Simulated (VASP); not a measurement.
# Band-edge properties of GaN, part 8 of 8

Aim: the gap of GaN, the masses at its band edges and their response to strain. The start is a computed cell from the Materials Project.

VASP 6.6.1, plane waves and PAW; the level of theory is named at each step.

So far. Step 14 (Bands of the strained cell, strain along x -0.5 %): The run ends at a pressure of -11.51 GPa. Step 18 (Orbitals for bands with HSE06): At this level the gap is 0.36 eV on the k-mesh of the self-consistent run, which can miss the band edges.

## 19. Bands with HSE06

This step: HSE06; plane waves and PAW (Ga_d, N) (VASP 6.6.1).

A quarter of screened exact exchange corrects much of the semilocal gap error; its cost forces a coarser mesh.

INCAR reads:

```
SYSTEM = GaN
PREC = Accurate
ENCUT = 520
EDIFF = 1E-06
NELM = 100
ISMEAR = 0
SIGMA = 0.02
LREAL = .FALSE.
ALGO = Normal
LHFCALC = .TRUE.
AEXX = 0.25
GGA = PE
HFSCREEN = 0.2
LASPH = .TRUE.
NBANDS = 15
PRECFOCK = Fast
LORBIT = 11
LWAVE = .FALSE.
LCHARG = .FALSE.
KPAR = 4
ISIF = 2
```

POSCAR reads:

```
GaN
1.0
    0.0000000000      2.1352350000      2.1352350000
    2.1352350000      0.0000000000      2.1352350000
    2.1352350000      2.1352350000      0.0000000000
Ga N
1 1
Direct
    0.0000000000      0.0000000000      0.0000000000
    0.5000000000      0.5000000000      0.5000000000
```

KPOINTS reads:

```
Automatic mesh
0
Gamma
6 6 6
0 0 0
```

KPOINTS_OPT reads:

```
Line mode
8
Line-mode
Reciprocal
  0.00000000   0.00000000   0.00000000 GAMMA
  0.50000000   0.00000000   0.50000000 X

  0.50000000   0.00000000   0.50000000 X
  0.50000000   0.25000000   0.75000000 W

  0.50000000   0.25000000   0.75000000 W
  0.37500000   0.37500000   0.75000000 K

  0.37500000   0.37500000   0.75000000 K
  0.00000000   0.00000000   0.00000000 GAMMA

  0.00000000   0.00000000   0.00000000 GAMMA
  0.50000000   0.50000000   0.50000000 L

  0.50000000   0.50000000   0.50000000 L
  0.62500000   0.25000000   0.62500000 U

  0.62500000   0.25000000   0.62500000 U
  0.50000000   0.25000000   0.75000000 W

  0.50000000   0.25000000   0.75000000 W
  0.50000000   0.50000000   0.50000000 L

  0.50000000   0.50000000   0.50000000 L
  0.37500000   0.37500000   0.75000000 K

  0.62500000   0.25000000   0.62500000 U
  0.50000000   0.00000000   0.50000000 X
```

The projector-augmented-wave data sets are Ga_d and N (LDA family, release 64).

The run starts from files that an earlier step left in the folder.

The run is started by

```console
$ mpirun -np 4 vasp_std
```

Log:

```text
[banner, memory and clock lines left out]
running    4 mpi-ranks, on    1 nodes
 distrk:  each k-point on    1 cores,    4 groups
 distr:  one band on    1 cores,    1 groups

 POSCAR found type information on POSCAR GaN
 POSCAR found :  2 types and       2 ions
 [... a notice as in an earlier step ...]

 LDA part: xc-table for (Slater+PW92), standard interpolation
 found WAVECAR, reading the header
 POSCAR, INCAR and KPOINTS ok, starting setup
 FFT: planning ... GRIDC
 FFT: planning ... GRID_SOFT
 FFT: planning ... GRID
 reading WAVECAR
 the WAVECAR file was read successfully
 initial charge from wavefunction
 entering main loop
       N       E                     dE             d eps       ncg     rms          rms(c)
DAV:   1    -0.137991244163E+02   -0.13799E+02   -0.56986E-01   650   0.228E+01    0.624E-01
DAV:   2    -0.137990635174E+02    0.60899E-04   -0.30907E-02   609   0.419E+00    0.393E-01
DAV:   3    -0.137968510230E+02    0.22125E-02   -0.38635E-03   644   0.153E+00    0.216E-01
DAV:   4    -0.137963856678E+02    0.46536E-03   -0.70847E-04   683   0.412E-01    0.116E-01
DAV:   5    -0.137962469902E+02    0.13868E-03   -0.66352E-05   599   0.121E-01    0.667E-02
DAV:   6    -0.137961973280E+02    0.49662E-04   -0.15876E-05   522   0.465E-02    0.380E-02
DAV:   7    -0.137961797651E+02    0.17563E-04   -0.51188E-06   532   0.255E-02    0.219E-02
DAV:   8    -0.137961733217E+02    0.64434E-05   -0.13869E-06   427   0.169E-02    0.129E-02
DAV:   9    -0.137961708813E+02    0.24404E-05   -0.70508E-07   254   0.117E-02    0.775E-03
DAV:  10    -0.137961699785E+02    0.90287E-06   -0.40173E-07   261   0.742E-03
   1 F= -.13796170E+02 E0= -.13796170E+02  d E =-.405477E-11
 Start KPOINTS_OPT (optional k-point list driver)
k-point batch [1-16\80]
       N       E                     dE             ncg
DAV:   1     0.167124186443E+03   -0.99598E+04      543
DAV:   2    -0.139862625402E+04   -0.15658E+04      599
DAV:   3    -0.149285775870E+04   -0.94232E+02      515
DAV:   4    -0.149423730240E+04   -0.13795E+01      620
DAV:   5    -0.149425072311E+04   -0.13421E-01      620
DAV:   6    -0.149425097966E+04   -0.25655E-03      662
DAV:   7    -0.149425098375E+04   -0.40904E-05      506
DAV:   8    -0.149425098388E+04   -0.13182E-06      436
[...]
k-point batch [65-80\80]
       N       E                     dE             ncg
DAV:   1     0.110251504166E+03   -0.13319E+05      528
DAV:   2    -0.143579288886E+04   -0.15460E+04      557
DAV:   3    -0.152538194673E+04   -0.89589E+02      515
DAV:   4    -0.152679625359E+04   -0.14143E+01      662
DAV:   5    -0.152680919222E+04   -0.12939E-01      649
DAV:   6    -0.152680942870E+04   -0.23648E-03      643
DAV:   7    -0.152680943515E+04   -0.64430E-05      581
DAV:   8    -0.152680943535E+04   -0.20134E-06      471
```

The job ended after 6.7 min (4 MPI ranks of Intel Xeon Platinum 8488C (Sapphire Rapids), shared host; peak memory 0.99 GiB; 27 min of CPU time).

From OUTCAR (step 19):

```text
   k-points           NKPTS =     16   k-points in BZ     NKDIM =    216   number of bands    NBANDS=     15

   NELECT =      18.0000    total number of electrons

  exchange ACFDT corr.  =         0.00000000  see jH, gK, PRB 81, 115126

 E-fermi :   6.9774

 k-point     1 :       0.0000    0.0000    0.0000
  band No.  band energies     occupation
    ...
      5      -9.5225      2.00000
      6      -9.5225      2.00000
      7       6.4023      2.00000
      8       6.4023      2.00000
      9       6.4023      2.00000
     10      10.0283      0.00000
     11      22.8161      0.00000
     12      22.8161      0.00000
     13      22.8161      0.00000
     14      24.2946      0.00000
    ...

  Total       -1.0596029     -1.0596029     -1.0596029     -0.0000000     -0.0000000     -0.0000000
  in kB      -87.1940198    -87.1940198    -87.1940198     -0.0000000     -0.0000000     -0.0000000
  external PRESSURE =     -87.1940198 kB  Pullay stress =       0.0000000 kB

 POSITION                                       TOTAL-FORCE (eV/Angst)
 -----------------------------------------------------------------------------------
      0.00000      0.00000      0.00000        -0.000000      0.000000      0.000000
      2.13524      2.13524      2.13524         0.000000     -0.000000     -0.000000
 -----------------------------------------------------------------------------------
    total drift:                                0.000023      0.000049      0.000045

  FREE ENERGIE OF THE ION-ELECTRON SYSTEM (eV)
  ---------------------------------------------------
  free  energy   TOTEN  =       -13.7961699785 eV

  energy  without entropy=      -13.7961699784  energy(sigma->0) =      -13.79616998

[... 7 parts as in an earlier step ...]

[... 9 further parts left out ...]
```

This step gave:

- SCF cycles: 10
- free energy (TOTEN): -13.80 eV
- Fermi energy: 6.977 eV
- pressure: -8.719 GPa
- least gap on mesh and path: 1.610 eV
- least direct gap on mesh and path: 3.626 eV
- conduction bottom at k: 0.5, 0, 0.5

The electronic bands at the labelled points (eV, zero at the valence-band top; v1 is the highest filled band, c1 the lowest empty one):

| point | v3 | v2 | v1 | c1 | c2 |
| --- | --- | --- | --- | --- | --- |
| Γ | -0.49 | -0.49 | -0.49 | 3.14 | 15.93 |
| 0.43 of the way | -3.48 | -1.58 | -1.58 | 6.21 | 10.49 |
| X | -7.48 | -3.17 | -3.17 | 1.61 | 8.88 |
| 0.57 of the way | -6.82 | -4.26 | -4.21 | 4.20 | 10.17 |
| W | -5.63 | -5.63 | -4.73 | 6.32 | 11.23 |
| 0.57 of the way | -6.32 | -5.84 | -3.10 | 5.12 | 10.51 |
| K | -6.48 | -5.99 | -2.23 | 4.28 | 10.32 |
| 0.43 of the way | -5.92 | -3.16 | -0.12 | 8.00 | 8.95 |
| Γ | -0.49 | -0.49 | -0.49 | 3.14 | 15.93 |
| 0.43 of the way | -4.26 | -0.42 | -0.42 | 5.68 | 11.44 |
| L | -8.78 | -0.23 | -0.23 | 5.79 | 10.40 |
| 0.43 of the way | -8.30 | -2.37 | -0.86 | 6.83 | 8.41 |
| U | -6.48 | -5.99 | -2.23 | 4.28 | 10.32 |
| 0.43 of the way | -6.32 | -5.84 | -3.10 | 5.12 | 10.51 |
| W | -5.63 | -5.63 | -4.73 | 6.32 | 11.23 |
| 0.57 of the way | -8.13 | -2.73 | -1.28 | 7.42 | 7.86 |
| L | -8.78 | -0.23 | -0.23 | 5.79 | 10.40 |
| 0.57 of the way | -7.92 | -3.49 | -1.23 | 6.17 | 9.11 |
| K | -6.48 | -5.99 | -2.23 | 4.28 | 10.32 |
| jump to U | -6.48 | -5.99 | -2.23 | 4.28 | 10.32 |
| 0.43 of the way | -7.14 | -4.56 | -2.84 | 2.88 | 9.57 |
| X | -7.48 | -3.17 | -3.17 | 1.61 | 8.88 |

Of the projections kept (Ga, N), the largest for each band there; the rest of the weight can lie on other orbitals:

| point | v3 | v2 | v1 | c1 | c2 |
| --- | --- | --- | --- | --- | --- |
| Γ | N 0.88 | N 0.88 | N 0.88 | Ga 0.50 | Ga 1.00 |
| X | N 0.53 | N 0.70 | N 0.70 | Ga 0.91 | Ga 1.00 |
| W | N 0.57 | N 0.57 | Ga 0.60 | Ga 0.59 | Ga 0.88 |
| K | N 0.54 | Ga 0.57 | N 0.72 | Ga 0.82 | N 0.54 |
| Γ | N 0.88 | N 0.88 | N 0.88 | Ga 0.50 | Ga 1.00 |
| L | Ga 0.66 | N 0.82 | N 0.82 | Ga 0.64 | Ga 1.00 |

The electronic bands as a text plot (rows in eV, shown from -8.0 to 7.6 only):

```
    7.3 |                  +                         +
    6.6 |                     +            ++     +++ +   +
    6.0 |   +        ++              ++++++      +     +++ +
    5.3 |  +           +  +    +             +  +           +
    4.7 |    ++         +           +         +              +
    4.0 | +         +    +      ++ +           +              +
    3.4 |+     +   +              +
    2.7 |                                                      +
    2.1 |       + +
    1.4 |        +                                              +
    0.8 |
    0.1 |                   ****
   -0.5 |**                *    ************          ****
   -1.2 | **              *    *** *       **        *    **
   -1.8 |   *                 *              **       *     **
   -2.5 |  * ***        **          *       *  *     *    *   *
   -3.1 |       ***         ** *                *   *          **
   -3.8 |   *      *   *                           *       *   *
   -4.4 |    **     ***    *  *      *       *   **         *
   -5.1 |            *                             **
   -5.7 |      *      ***** **        *       *****          **
   -6.4 |            * *** *                   **  *
   -7.0 |       *  **     *            *      *     *        ***
   -7.7 |        **                          *             **   *
         Γ       X    W  K        Γ      L     U  W     L   K|U X
```

At this level the gap is 1.61 eV.

The path shows an indirect gap of 1.62 eV (valence top between K and Γ, conduction bottom at X). The least direct gap is 3.63 eV.

## 20. Outcome

| Property | Result |
| --- | --- |
| gap, LDA | 0.212 eV |
| gap with spin-orbit coupling | 0.211 eV |
| gap, HSE06 without spin-orbit coupling | 1.61 eV |
| electron masses, over edge bands and x, y, z, with spin-orbit coupling | 0.17 to 0.46 electron masses |
| hole masses, over edge bands and x, y, z, with spin-orbit coupling | 0.45 to 4.2 electron masses |
| mean electronic dielectric constant | 8.56 |

In this Fm-3m structure, which need not be the stable phase, the LDA gap is 0.21 eV and indirect; the smallest direct gap is 2.45 eV. Spin-orbit coupling changes the gap by -0.00 eV. HSE06, on a coarser mesh, gives 1.61 eV, 1.40 eV more. The two step lengths give masses within 0 % of each other, so the edges are near parabolic along x, y and z; other directions were not tested. An edge lies off the Cartesian axes of reciprocal space, where x, y and z need not be principal axes, so masses along them can mix longitudinal and transverse values. Stretching all axes by 0.5 % moves the gap by -90 meV. Where a small direct gap sets a mass, a semilocal functional that makes the gap too small makes the mass too light; phonons, excitons and temperature are left out.

[Lines on the potential files, build, host, timing and source positions are cut from VASP's logs without a mark.]

[Logs are printed without paths, hosts, clocks, repeated set-up lines and the standing remarks that a program may print on its own settings, such as how far it seeks lower states.]

[Hosts, paths, dates, database ids (printed as entryN), source tags and the programs' standing remarks are cut or masked in the printed files.]

[In band tables of VASP the shares of atoms and orbitals are scaled to a sum of 1 inside the atoms' spheres.]
